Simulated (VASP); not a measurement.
# LiMg2 (R32) in VASP: single point with PBEsol

Aim: the single point of LiMg2 with PBEsol.

Everything below comes from runs of VASP 6.6.1. Logs are shortened: lines on timing, memory, paths and dates and some standing lists are left out, and cuts for length are marked.

## (1) The cell of the first run

Symmetry: R32, No. 155, trigonal system. The conventional cell has a = 5.422 Å, b = 5.422 Å, c = 15.151 Å, α = 90.00°, β = 90.00°, γ = 120.00°. Li (site symmetry 3) has 9 Mg at 3.09 to 3.13 Å and 3 Li at 3.13 Å within 4.1 Å. Mg (site symmetry 2) has 4 Li at 3.09 to 3.12 Å and 8 Mg at 3.10 to 3.14 Å within 4.1 Å. Within 4.1 Å of Mg (site symmetry 32) lie 6 Mg at 3.11 Å and 6 Li at 3.13 Å.

## (2) Single point, PBEsol

INCAR reads:

```
ALGO = Normal
EDIFF = 1E-7
ENCUT = 520
GGA = PS
ISIF = 2
ISMEAR = -1
LASPH = T
LCHARG = F
LREAL = F
LWAVE = F
NBANDS = 16
NELM = 80
PREC = Accurate
SIGMA = 0.1
```

KPOINTS reads:

```
k-points
0
Gamma
  3 3 3
```

POSCAR reads:

```
LiMg2
1.0
    2.7111000000      1.5652500000      5.0504500000
   -2.7111000000      1.5652500000      5.0504500000
    0.0000000000     -3.1305000000      5.0504500000
Li Mg
2 4
Direct
    0.8337700000      0.8337700000      0.8337700000
    0.1662300000      0.1662300000      0.1662300000
    0.3304100000      0.0000000000      0.6695900000
    0.0000000000      0.6695900000      0.3304100000
    0.5000000000      0.5000000000      0.5000000000
    0.6695900000      0.3304100000      0.0000000000
```

Potentials or basis: VASP PAW PBE potentials, release 64 (Li_sv, Mg).

Command:

```console
$ cat potpaw_PBE.64/Li_sv/POTCAR potpaw_PBE.64/Mg/POTCAR > POTCAR
$ mpirun -np 1 vasp_std > vasp.out
```

OUTCAR:

```text
EDIFF = 1E-7
   ENCUT = 520
   GGA = PS
   ISIF = 2
   ISMEAR = -1
   LASPH = T
   LREAL = F
   NELM = 80
   PREC = Accurate

 ion  position               nearest neighbor table
   1  0.834  0.834  0.834-   3 3.09   4 3.09   6 3.09   4 3.12   6 3.12   3 3.12   5 3.13   5 3.13
                             5 3.13
   2  0.166  0.166  0.166-   3 3.09   4 3.09   6 3.09   3 3.12   6 3.12   4 3.12   5 3.13   5 3.13
                             5 3.13
   3  0.330  0.000  0.670-   1 3.09   2 3.09   4 3.10   6 3.10   5 3.11   5 3.11   2 3.12   1 3.12
                             6 3.14   4 3.14   4 3.14   6 3.14
   4  0.000  0.670  0.330-   1 3.09   2 3.09   3 3.10   6 3.10   5 3.11   5 3.11   1 3.12   2 3.12
                             6 3.14   3 3.14   3 3.14   6 3.14
   5  0.500  0.500  0.500-   4 3.11   3 3.11   6 3.11   6 3.11   3 3.11   4 3.11   1 3.13   2 3.13
                             1 3.13   2 3.13   1 3.13   2 3.13
   6  0.670  0.330  0.000-   1 3.09   2 3.09   3 3.10   4 3.10   5 3.11   5 3.11   1 3.12   2 3.12
                             4 3.14   3 3.14   3 3.14   4 3.14

  LATTYP: Found a trigonal (rhomboedric) cell.
 ALAT       =     5.9419791295
 COS(alpha) =     0.5836497540

  Lattice vectors:

 A1 = (   2.7111000000,   1.5652500000,   5.0504500000)
 A2 = (  -2.7111000000,   1.5652500000,   5.0504500000)
 A3 = (   0.0000000000,  -3.1305000000,   5.0504500000)

Analysis of symmetry for initial positions (statically):
=====================================================================
 Subroutine PRICEL returns:
 Original cell was already a primitive cell.

 Routine SETGRP: Setting up the symmetry group for a
 trigonal (rhombohedral) supercell.

 Subroutine GETGRP returns: Found  6 space group operations
 (whereof  6 operations were pure point group operations)
 out of a pool of 12 trial point group operations.

The static configuration has the point symmetry D_3 .

Analysis of symmetry for dynamics (positions and initial velocities):
=====================================================================
 Subroutine PRICEL returns:
 Original cell was already a primitive cell.

 Routine SETGRP: Setting up the symmetry group for a
 trigonal (rhombohedral) supercell.

 Subroutine GETGRP returns: Found  6 space group operations
 (whereof  6 operations were pure point group operations)
 out of a pool of 12 trial point group operations.

The dynamic configuration has the point symmetry D_3 .

 Subroutine INISYM returns: Found  6 space group operations
 (whereof  6 operations are pure point group operations),
 and found     1 'primitive' translations

----------------------------------------------------------------------------------------

                                     Primitive cell

  volume of cell :     128.5910

  direct lattice vectors                    reciprocal lattice vectors
     2.711100000  1.565250000  5.050450000     0.184426985  0.106479263  0.066000719
    -2.711100000  1.565250000  5.050450000    -0.184426985  0.106479263  0.066000719
     0.000000000 -3.130500000  5.050450000     0.000000000 -0.212958526  0.066000719

  length of vectors
     5.941979129  5.941979129  5.941975720     0.222951209  0.222951209  0.222951629

  position of ions in fractional coordinates (direct lattice)
     0.833770000  0.833770000  0.833770000
     0.166230000  0.166230000  0.166230000
     0.330410000  1.000000000  0.669590000
     1.000000000  0.669590000  0.330410000
     0.500000000  0.500000000  0.500000000
     0.669590000  0.330410000  1.000000000

  ion indices of the primitive-cell ions
   primitive index   ion index
                 1           1
                 2           2
                 3           3
                 4           4
                 5           5
                 6           6

----------------------------------------------------------------------------------------

 KPOINTS: k-points

Automatic generation of k-mesh.
 Grid dimensions read from file:
 generate k-points for:    3    3    3

 Generating k-lattice:

  Cartesian coordinates                     Fractional coordinates (reciprocal lattice)
     0.061475662  0.035493088  0.022000240     0.333333333 -0.000000000  0.000000000
    -0.061475662  0.035493088  0.022000240    -0.000000000  0.333333333  0.000000000
     0.000000000 -0.070986175  0.022000240     0.000000000  0.000000000  0.333333333

  Length of vectors
     0.074317070  0.074317070  0.074317210

  Shift w.r.t. Gamma in fractional coordinates (k-lattice)
     0.000000000  0.000000000  0.000000000

 Subroutine IBZKPT returns following result:
 ===========================================

 Found      6 irreducible k-points:

 Following reciprocal coordinates:
            Coordinates               Weight
  0.000000  0.000000  0.000000      1.000000
  0.333333 -0.000000  0.000000      6.000000
  0.333333  0.333333  0.000000      6.000000
 -0.333333  0.333333  0.000000      6.000000
  0.333333  0.333333  0.333333      2.000000
 -0.333333  0.333333  0.333333      6.000000
   k-points           NKPTS =      6   k-points in BZ     NKDIM =      6   number of bands    NBANDS=     16
   number of dos      NEDOS =    301   number of ions     NIONS =      6
   total plane-waves  NPLWV = 110592
   dimension x,y,z NGX =    48 NGY =   48 NGZ =   48
   dimension x,y,z NGXF=    96 NGYF=   96 NGZF=   96
   ions per type =               2   4
   NGX,Y,Z   is equivalent  to a cutoff of  13.43, 13.43, 13.43 a.u.
   NGXF,Y,Z  is equivalent  to a cutoff of  26.86, 26.86, 26.86 a.u.
 SYSTEM =  unknown system
   PREC   = accura    normal or accurate (medium, high low for compatibility)
   ISTART =      0    job   : 0-new  1-cont  2-samecut
   ICHARG =      2    charge: 1-file 2-atom 10-const
   ISPIN  =      1    spin polarized calculation?
   LNONCOLLINEAR =      F non collinear calculations
   LSORBIT =      F    spin-orbit coupling
   LASPH  =      T    aspherical Exc in radial PAW
   ENCUT  =  520.0 eV  38.22 Ry    6.18 a.u.  11.05 11.05 11.05*2*pi/ulx,y,z
   NELM   =     80;   NELMIN=  2; NELMDL= -5     # of ELM steps
   EDIFF  = 0.1E-06   stopping-criterion for ELM
   LREAL  =      F    real-space projection
   EDIFFG = 0.1E-05   stopping-criterion for IOM
   NSW    =      0    number of steps for IOM
   IBRION =     -1    ionic relax: 0-MD 1-quasi-New 2-CG
   NFREE  =      0    steps in history (QN), initial steepest desc. (CG)
   ISIF   =      2    stress and relaxation
   ISYM   =      2    0-nonsym 1-usesym 2-fastsym
   POTIM  = 0.5000    time-step for ionic-motion
   TEBEG  =    0.0;   TEEND  =   0.0 temperature during run
   PSTRESS=    0.0 pullay stress
   NELECT =      14.0000    total number of electrons
   NUPDOWN=      -1.0000    fix difference up-down
   EMIN   =  10.00;   EMAX   =-10.00  energy-range for DOS
   EFERMI =   0.00;   METHOD = LEGACY
   ISMEAR =    -1;   SIGMA  =   0.10  broadening in eV -4-tet -1-fermi 0-gaus
   EFERMI_NEDOS =   21; number of points for ismear=-14 and -15
   IALGO  =     38    algorithm
   IMIX   =      4    mixing-type and parameters
     AMIX     =   0.40;   BMIX     =  1.00
     AMIX_MAG =   1.60;   BMIX_MAG =  1.00
  volume/ion in A,a.u.               =      21.43       144.63
  Fermi-wavevector in a.u.,A,eV,Ry     =   0.781713  1.477223  8.314182  0.611075
  Thomas-Fermi vector in A             =   1.885287
   LORBIT       =      0    0 simple, 1 ext, 2 COOP (PROOUT), +10 PAW based schemes
   GGA     = PS    functional components
   LHFCALC =     F    Hartree Fock is set to
   AEXX    =    0.0000 exact exchange contribution
   IVDW    =     0    specifies the selected vdW correction
   LEPSILON=     F    determine dielectric tensor
   LRPA    =     F    only Hartree local field effects (RPA)
 non-spin polarized calculation
  energy-cutoff  :      520.00
  volume of cell :      128.59
 maximum number of plane-waves:      3470
 NGX is ok and might be reduce to    48
   NGX = 23   NGY = 23   NGZ = 23

 number of electron      14.0000007 magnetization

 Free energy of the ion-electron system (eV)
  ---------------------------------------------------
  ext. energy  EPLUGINS =         0.00000000
  ---------------------------------------------------
  free energy    TOTEN  =       -11.10074652 eV

  energy without entropy =      -11.02905980  energy(sigma->0) =      -11.06490316

 E-fermi :   1.9825     XC(G=0):  -8.1745

 val. band max:        1.9683886627   @ k =   0.3333   0.3333   0.3333
 cond. band min:       2.0527068445   @ k =   0.3333  -0.0000   0.0000
 fundamental gap:      0.0843181818
 Fermi energy:         1.9825212959

 k-point     1 :       0.0000    0.0000    0.0000
  band No.  band energies     occupation
      1     -43.6501      2.00000
      2     -43.6426      2.00000
      3      -4.1488      2.00000
      4       0.9099      1.99996
      5       1.9556      1.13374
      6       2.5525      0.00667
      7       2.5525      0.00667
      8       2.5829      0.00493
      9       2.6444      0.00267
     10       2.8295      0.00042
     11       2.8295      0.00042
     12       4.4991      0.00000
     13       4.4991      0.00000
     14       5.0786      0.00000
     15       5.0786      0.00000
     16       5.5791      0.00000

 k-point     2 :       0.3333   -0.0000    0.0000
  band No.  band energies     occupation
      1     -43.6486      2.00000
      2     -43.6443      2.00000
      3      -3.3848      2.00000
      4      -1.0309      2.00000
      5       0.9661      1.99992
      6       1.3496      1.99644
      7       1.8047      1.71105
      8       2.0527      0.66280
      9       2.4950      0.01182
     10       3.3955      0.00000
     11       3.9888      0.00000
     12       5.1641      0.00000
     13       5.3428      0.00000
     14       7.0888      0.00000
     15       8.1340      0.00000
     16       8.5547      0.00000

 k-point     3 :       0.3333    0.3333    0.0000
  band No.  band energies     occupation
      1     -43.6486      2.00000
      2     -43.6443      2.00000
      3      -3.2035      2.00000
      4      -0.5046      2.00000
      5      -0.0597      2.00000
      6       0.7141      1.99999
      7       0.8095      1.99998
      8       1.2859      1.99812
      9       4.8003      0.00000
     10       5.0523      0.00000
     11       5.3028      0.00000
     12       5.5821      0.00000
     13       6.2007      0.00000
     14       6.7492      0.00000
     15       6.8857      0.00000
     16       7.4577      0.00000

 k-point     4 :      -0.3333    0.3333    0.0000
  band No.  band energies     occupation
      1     -43.6465      2.00000
      2     -43.6465      2.00000
      3      -2.1637      2.00000
      4      -1.4401      2.00000
      5      -1.3482      2.00000
      6       0.4678      2.00000
      7       0.8865      1.99997
      8       3.0475      0.00005
      9       3.4672      0.00000
     10       4.8408      0.00000
     11       5.0876      0.00000
     12       5.3410      0.00000
     13       6.7126      0.00000
     14       6.7693      0.00000
     15       7.9364      0.00000
     16       8.3140      0.00000

 k-point     5 :       0.3333    0.3333    0.3333
  band No.  band energies     occupation
      1     -43.6502      2.00000
      2     -43.6427      2.00000
      3      -3.6467      2.00000
      4      -1.4200      2.00000
      5       1.9684      1.07055
      6       2.2381      0.14409
      7       2.3265      0.06217
      8       2.5851      0.00482
      9       2.6119      0.00369
     10       2.8316      0.00041
     11       4.5127      0.00000
     12       5.0359      0.00000
     13       5.5544      0.00000
     14       6.2141      0.00000
     15       6.7555      0.00000
     16       7.2204      0.00000

 k-point     6 :      -0.3333    0.3333    0.3333
  band No.  band energies     occupation
      1     -43.6486      2.00000
      2     -43.6443      2.00000
      3      -2.6389      2.00000
      4      -1.6113      2.00000
      5      -0.8590      2.00000
      6       0.9116      1.99996
      7       1.2552      1.99861
      8       2.9447      0.00013
      9       4.0894      0.00000
     10       4.5099      0.00000
     11       4.7011      0.00000
     12       5.0174      0.00000
     13       6.6008      0.00000
     14       7.2867      0.00000
     15       7.8469      0.00000
     16       8.7716      0.00000

------------------------ aborting loop because EDIFF is reached ----------------------------------------

  FORCE on cell =-STRESS in cart. coord.  units (eV):
  Direction    XX          YY          ZZ          XY          YZ          ZX
  --------------------------------------------------------------------------------------
  -------------------------------------------------------------------------------------
  Total        0.2795675      0.2795660     -0.7654581      0.0000000     -0.0000000      0.0000000
  in kB        3.4832667      3.4832475     -9.5372118      0.0000000     -0.0000000      0.0000000
  external PRESSURE =      -0.8568992 kB  Pullay stress =       0.0000000 kB

 VOLUME and BASIS-vectors are now :
 -----------------------------------------------------------------------------
  energy-cutoff  :      520.00
  volume of cell :      128.59
      direct lattice vectors                 reciprocal lattice vectors
     2.711100000  1.565250000  5.050450000     0.184426985  0.106479263  0.066000719
    -2.711100000  1.565250000  5.050450000    -0.184426985  0.106479263  0.066000719
     0.000000000 -3.130500000  5.050450000     0.000000000 -0.212958526  0.066000719

 POSITION                                       TOTAL-FORCE (eV/Angst)
 -----------------------------------------------------------------------------------
      0.00000      0.00000     12.63274         0.000000      0.000000     -0.024876
      0.00000      0.00000      2.51861         0.000000      0.000000      0.024876
      0.89577     -1.57898      5.05045         0.012123      0.020997     -0.000000
     -1.81533      0.01373      5.05045         0.012123     -0.020997     -0.000000
      0.00000      0.00000      7.57567         0.000000      0.000000     -0.000000
      0.91955      1.56525      5.05045        -0.024246      0.000000     -0.000000
 -----------------------------------------------------------------------------------
    total drift:                               -0.000011     -0.000000      0.000000

  FREE ENERGIE OF THE ION-ELECTRON SYSTEM (eV)
  ---------------------------------------------------
  free  energy   TOTEN  =       -11.1007465177 eV

  energy  without entropy=      -11.0290598001  energy(sigma->0) =      -11.06490316
```

Wall time 48 s (1 thread of Intel Xeon 8259CL, shared host); peak memory 0.3 GiB.

Results:

```yaml
Free_energy: -11.1007 eV
Largest_force: 0.025 eV/Å
Band_gap_on_the_k_mesh: zero (bands 7 and 8 overlap by 1.27 eV)
```

Forces in eV/Å, atoms in the order of the input:
```
Li   0.000  0.000 -0.025
Li   0.000  0.000  0.025
Mg   0.012  0.021  0.000
Mg   0.012 -0.021  0.000
Mg   0.000  0.000  0.000
Mg  -0.024  0.000  0.000
```

Caveat: the k points lie up to 0.47 Å⁻¹ apart, too coarse for converged energies and pressures of a metal; the cutoff is under 1.25 times the usual one of these potentials, so pressure, stress and relaxed cells hold a basis-set (Pulay) error; the PAW data sets were made with another functional, which shifts forces and pressure a little.
